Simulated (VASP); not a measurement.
# Lu2SeO2 (P-3m1) in VASP: notebook

The runs below take Lu2SeO2 through single point, with PBEsol.

Program: VASP 6.6.1. These are calculated values, not measurements. Logs are shortened: lines on timing, memory, paths and dates and some standing lists are left out, and cuts for length are marked.

## (1) The cell of the first run

Symmetry: P-3m1, No. 164, trigonal system. The conventional cell has a = 3.649 Å, b = 3.649 Å, c = 6.510 Å, α = 90.00°, β = 90.00°, γ = 120.00°. Within 2.9 Å of Lu (site symmetry 3m) lie 4 O at 2.18 to 2.21 Å and 3 Se at 2.82 Å. Within 3.7 Å of Se (site symmetry -3m) lie 6 Lu at 2.82 Å and 6 O at 3.21 Å and 6 Se at 3.65 Å. O (site symmetry 3m) has 4 Lu at 2.18 to 2.21 Å and 3 O at 2.68 Å within 2.9 Å.

## (2) Single point, PBEsol

The input, INCAR:

```
ALGO = Normal
EDIFF = 1E-6
ENCUT = 520
GGA = PS
ISIF = 2
ISMEAR = 0
LASPH = T
LCHARG = T
LELF = T
LREAL = F
LVHAR = T
LWAVE = F
NBANDS = 42
NELM = 60
PREC = Accurate
SIGMA = 0.01
```

The input, KPOINTS:

```
k-points
0
Gamma
  6 6 4
```

The input, POSCAR:

```
Lu2SeO2
1.0
    3.6491714605      0.0000000000      0.0000000000
   -1.8245857302      3.1602751875      0.0000000000
    0.0000000000      0.0000000000      6.5101089194
Lu Se O
2 1 2
Direct
    0.3333333333      0.6666666667      0.2885210537
    0.6666666667      0.3333333333      0.7114789463
    0.0000000000      0.0000000000      0.0000000000
    0.3333333333      0.6666666667      0.6273216527
    0.6666666667      0.3333333333      0.3726783473
```

Potentials or basis: VASP PAW PBE potentials, release 64 (Lu, Se, O).

On the command line:

```
$ cat potpaw_PBE.64/Lu/POTCAR potpaw_PBE.64/Se/POTCAR potpaw_PBE.64/O/POTCAR > POTCAR
$ mpirun -np 1 vasp_std > vasp.out
```

OUTCAR:

```text
EDIFF = 1E-6
   ENCUT = 520
   GGA = PS
   ISIF = 2
   ISMEAR = 0
   LASPH = T
   LREAL = F
   NELM = 60
   PREC = Accurate

 ion  position               nearest neighbor table
   1  0.333  0.667  0.289-   5 2.18   5 2.18   5 2.18   4 2.21   3 2.82   3 2.82   3 2.82   2 3.47
                             2 3.47   2 3.47
   2  0.667  0.333  0.711-   4 2.18   4 2.18   4 2.18   5 2.21   3 2.82   3 2.82   3 2.82   1 3.47
                             1 3.47   1 3.47
   3  0.000  0.000  0.000-   1 2.82   2 2.82   1 2.82   2 2.82   2 2.82   1 2.82
   4  0.333  0.667  0.627-   2 2.18   2 2.18   2 2.18   1 2.21
   5  0.667  0.333  0.373-   1 2.18   1 2.18   1 2.18   2 2.21

  LATTYP: Found a hexagonal cell.
 ALAT       =     3.6491714605
 C/A-ratio  =     1.7839964468

  Lattice vectors:

 A1 = (   3.6491714605,   0.0000000000,   0.0000000000)
 A2 = (  -1.8245857302,   3.1602751875,   0.0000000000)
 A3 = (   0.0000000000,   0.0000000000,   6.5101089194)

Analysis of symmetry for initial positions (statically):
=====================================================================
 Subroutine PRICEL returns:
 Original cell was already a primitive cell.

 Routine SETGRP: Setting up the symmetry group for a
 hexagonal supercell.

 Subroutine GETGRP returns: Found 12 space group operations
 (whereof 12 operations were pure point group operations)
 out of a pool of 24 trial point group operations.

The static configuration has the point symmetry D_3d.

Analysis of symmetry for dynamics (positions and initial velocities):
=====================================================================
 Subroutine PRICEL returns:
 Original cell was already a primitive cell.

 Routine SETGRP: Setting up the symmetry group for a
 hexagonal supercell.

 Subroutine GETGRP returns: Found 12 space group operations
 (whereof 12 operations were pure point group operations)
 out of a pool of 24 trial point group operations.

The dynamic configuration has the point symmetry D_3d.

 Subroutine INISYM returns: Found 12 space group operations
 (whereof 12 operations are pure point group operations),
 and found     1 'primitive' translations

----------------------------------------------------------------------------------------

                                     Primitive cell

  volume of cell :      75.0771

  direct lattice vectors                    reciprocal lattice vectors
     3.649171460  0.000000000  0.000000000     0.274034808  0.158214070  0.000000000
    -1.824585730  3.160275187  0.000000000     0.000000000  0.316428140  0.000000000
     0.000000000  0.000000000  6.510108919     0.000000000  0.000000000  0.153607261

  length of vectors
     3.649171460  3.649171460  6.510108919     0.316428140  0.316428140  0.153607261

  position of ions in fractional coordinates (direct lattice)
     0.333333333  0.666666667  0.288521054
     0.666666667  0.333333333  0.711478946
     0.000000000  0.000000000  0.000000000
     0.333333333  0.666666667  0.627321653
     0.666666667  0.333333333  0.372678347

  ion indices of the primitive-cell ions
   primitive index   ion index
                 1           1
                 2           2
                 3           3
                 4           4
                 5           5

----------------------------------------------------------------------------------------

 KPOINTS: k-points

Automatic generation of k-mesh.
 Grid dimensions read from file:
 generate k-points for:    6    6    4

 Generating k-lattice:

  Cartesian coordinates                     Fractional coordinates (reciprocal lattice)
     0.045672468  0.026369012  0.000000000     0.166666667  0.000000000  0.000000000
     0.000000000  0.052738023  0.000000000     0.000000000  0.166666667  0.000000000
     0.000000000  0.000000000  0.038401815     0.000000000  0.000000000  0.250000000

  Length of vectors
     0.052738023  0.052738023  0.038401815

  Shift w.r.t. Gamma in fractional coordinates (k-lattice)
     0.000000000  0.000000000  0.000000000

 Subroutine IBZKPT returns following result:
 ===========================================

 Found     24 irreducible k-points:

 Following reciprocal coordinates:
            Coordinates               Weight
  0.000000  0.000000  0.000000      1.000000
  0.166667 -0.000000  0.000000      6.000000
  0.333333 -0.000000  0.000000      6.000000
  0.500000  0.000000  0.000000      3.000000
  0.166667  0.166667  0.000000      6.000000
  0.333333  0.166667  0.000000     12.000000
[... 16 lines left out ...]
  0.333333  0.166667  0.500000     12.000000
  0.333333  0.333333  0.500000      2.000000
   k-points           NKPTS =     24   k-points in BZ     NKDIM =     24   number of bands    NBANDS=     42
   number of dos      NEDOS =    301   number of ions     NIONS =      5
   total plane-waves  NPLWV =  37632
   dimension x,y,z NGX =    28 NGY =   28 NGZ =   48
   dimension x,y,z NGXF=    56 NGYF=   56 NGZF=   96
   ions per type =               2   1   2
   NGX,Y,Z   is equivalent  to a cutoff of  12.76, 12.76, 12.26 a.u.
   NGXF,Y,Z  is equivalent  to a cutoff of  25.51, 25.51, 24.52 a.u.
 SYSTEM =  unknown system
   PREC   = accura    normal or accurate (medium, high low for compatibility)
   ISTART =      0    job   : 0-new  1-cont  2-samecut
   ICHARG =      2    charge: 1-file 2-atom 10-const
   ISPIN  =      1    spin polarized calculation?
   LNONCOLLINEAR =      F non collinear calculations
   LSORBIT =      F    spin-orbit coupling
   LASPH  =      T    aspherical Exc in radial PAW
   ENCUT  =  520.0 eV  38.22 Ry    6.18 a.u.   6.79  6.79 12.10*2*pi/ulx,y,z
   NELM   =     60;   NELMIN=  2; NELMDL= -5     # of ELM steps
   EDIFF  = 0.1E-05   stopping-criterion for ELM
   LREAL  =      F    real-space projection
   EDIFFG = 0.1E-04   stopping-criterion for IOM
   NSW    =      0    number of steps for IOM
   IBRION =     -1    ionic relax: 0-MD 1-quasi-New 2-CG
   NFREE  =      0    steps in history (QN), initial steepest desc. (CG)
   ISIF   =      2    stress and relaxation
   ISYM   =      2    0-nonsym 1-usesym 2-fastsym
   POTIM  = 0.5000    time-step for ionic-motion
   TEBEG  =    0.0;   TEEND  =   0.0 temperature during run
   PSTRESS=    0.0 pullay stress
   NELECT =      68.0000    total number of electrons
   NUPDOWN=      -1.0000    fix difference up-down
   EMIN   =  10.00;   EMAX   =-10.00  energy-range for DOS
   EFERMI =   0.00;   METHOD = LEGACY
   ISMEAR =     0;   SIGMA  =   0.01  broadening in eV -4-tet -1-fermi 0-gaus
   EFERMI_NEDOS =   21; number of points for ismear=-14 and -15
   IALGO  =     38    algorithm
   IMIX   =      4    mixing-type and parameters
     AMIX     =   0.40;   BMIX     =  1.00
     AMIX_MAG =   1.60;   BMIX_MAG =  1.00
  volume/ion in A,a.u.               =      15.02       101.33
  Fermi-wavevector in a.u.,A,eV,Ry     =   1.583952  2.993235 34.135707  2.508904
  Thomas-Fermi vector in A             =   2.683644
   LORBIT       =      0    0 simple, 1 ext, 2 COOP (PROOUT), +10 PAW based schemes
   GGA     = PS    functional components
   LHFCALC =     F    Hartree Fock is set to
   AEXX    =    0.0000 exact exchange contribution
   IVDW    =     0    specifies the selected vdW correction
   LEPSILON=     F    determine dielectric tensor
   LRPA    =     F    only Hartree local field effects (RPA)
 non-spin polarized calculation
 Gauss-broadening in eV      SIGMA  =   0.01
  energy-cutoff  :      520.00
  volume of cell :       75.08
 maximum number of plane-waves:      2040
 NGX is ok and might be reduce to    28
   NGX = 13   NGY = 13   NGZ = 25

 number of electron      68.0000004 magnetization

 Free energy of the ion-electron system (eV)
  ---------------------------------------------------
  ext. energy  EPLUGINS =         0.00000000
  ---------------------------------------------------
  free energy    TOTEN  =       -39.48738815 eV

  energy without entropy =      -39.48738815  energy(sigma->0) =      -39.48738815

 E-fermi :   3.8350     XC(G=0): -11.8587

 val. band max:        3.7734153514   @ k =   0.0000   0.0000   0.5000
 cond. band min:       5.8284978510   @ k =   0.3333   0.3333   0.0000
 fundamental gap:      2.0550824997
 Fermi energy:         3.8349793213

 k-point     1 :       0.0000    0.0000    0.0000
  band No.  band energies     occupation
      1     -51.1757      2.00000
      2     -51.1554      2.00000
      3     -22.3790      2.00000
      4     -21.9031      2.00000
      5     -21.9031      2.00000
      6     -21.8384      2.00000
[... 34 lines left out ...]
     41       9.5587      0.00000
     42      10.6890      0.00000

 k-point     2 :       0.1667   -0.0000    0.0000
  band No.  band energies     occupation
      1     -51.1713      2.00000
      2     -51.1534      2.00000
      3     -22.3706      2.00000
      4     -22.0562      2.00000
      5     -21.9361      2.00000
      6     -21.9297      2.00000
[... 34 lines left out ...]
     41       9.7517      0.00000
     42      10.6563      0.00000

 k-point     3 :       0.3333   -0.0000    0.0000
  band No.  band energies     occupation
      1     -51.1619      2.00000
      2     -51.1502      2.00000
      3     -22.4267      2.00000
      4     -22.3265      2.00000
      5     -22.0171      2.00000
      6     -21.9804      2.00000
[... 34 lines left out ...]
     41      10.2618      0.00000
     42      10.8419      0.00000

 k-point     4 :       0.5000    0.0000    0.0000
  band No.  band energies     occupation
      1     -51.1562      2.00000
      2     -51.1495      2.00000
      3     -22.4800      2.00000
      4     -22.4684      2.00000
      5     -22.0049      2.00000
      6     -21.9856      2.00000
[... 844 lines left out ...]
     41      10.0438      0.00000
     42      10.5425      0.00000

 k-point    23 :       0.3333    0.1667    0.5000
  band No.  band energies     occupation
      1     -51.1560      2.00000
      2     -51.1497      2.00000
      3     -22.4689      2.00000
      4     -22.4208      2.00000
      5     -22.0619      2.00000
      6     -21.9812      2.00000
[... 34 lines left out ...]
     41      10.7130      0.00000
     42      10.8471      0.00000

 k-point    24 :       0.3333    0.3333    0.5000
  band No.  band energies     occupation
      1     -51.1512      2.00000
      2     -51.1512      2.00000
      3     -22.4422      2.00000
      4     -22.4422      2.00000
      5     -22.1408      2.00000
      6     -22.0446      2.00000
[... 34 lines left out ...]
     41      10.9097      0.00000
     42      11.2896      0.00000

------------------------ aborting loop because EDIFF is reached ----------------------------------------

  FORCE on cell =-STRESS in cart. coord.  units (eV):
  Direction    XX          YY          ZZ          XY          YZ          ZX
  --------------------------------------------------------------------------------------
  -------------------------------------------------------------------------------------
  Total        4.2223310      4.2223310      4.1887854      0.0000000      0.0000000      0.0000000
  in kB       90.1063566     90.1063566     89.3904801      0.0000000      0.0000000      0.0000000
  external PRESSURE =      89.8677311 kB  Pullay stress =       0.0000000 kB

 VOLUME and BASIS-vectors are now :
 -----------------------------------------------------------------------------
  energy-cutoff  :      520.00
  volume of cell :       75.08
      direct lattice vectors                 reciprocal lattice vectors
     3.649171460  0.000000000  0.000000000     0.274034808  0.158214070  0.000000000
    -1.824585730  3.160275187  0.000000000     0.000000000  0.316428140  0.000000000
     0.000000000  0.000000000  6.510108919     0.000000000  0.000000000  0.153607261

 POSITION                                       TOTAL-FORCE (eV/Angst)
 -----------------------------------------------------------------------------------
     -0.00000      2.10685      1.87830        -0.000000     -0.000000     -0.087664
      1.82459      1.05343      4.63181        -0.000000      0.000000      0.087664
      0.00000      0.00000      0.00000         0.000000      0.000000     -0.000000
     -0.00000      2.10685      4.08393         0.000000      0.000000      0.009584
      1.82459      1.05343      2.42618         0.000000     -0.000000     -0.009584
 -----------------------------------------------------------------------------------
    total drift:                                0.000000      0.000000      0.000000

  FREE ENERGIE OF THE ION-ELECTRON SYSTEM (eV)
  ---------------------------------------------------
  free  energy   TOTEN  =       -39.4873881471 eV

  energy  without entropy=      -39.4873881471  energy(sigma->0) =      -39.48738815
```

It took 82 s on 1 thread of Intel Xeon Platinum 8488C (Sapphire Rapids), shared host; peak memory 0.23 GiB.

Results:

```
Free energy            : -39.4874 eV
Pressure               : 9.0 GPa
Largest force          : 0.088 eV/Å
Band gap on the k mesh : 2.06 eV (least direct gap 2.21 eV)
```

Forces in eV/Å, atoms in the order of the input:
```
Lu   0.000  0.000 -0.088
Lu   0.000  0.000  0.088
Se   0.000  0.000  0.000
O    0.000  0.000  0.010
O    0.000  0.000 -0.010
```

Caveat: the cell stands under pressure; the PAW data sets were made with another functional, which shifts forces and pressure a little; spin-orbit coupling is left out, which moves the levels of the heavy elements. A k mesh can miss the band edges.

[end of part 1 of 2]
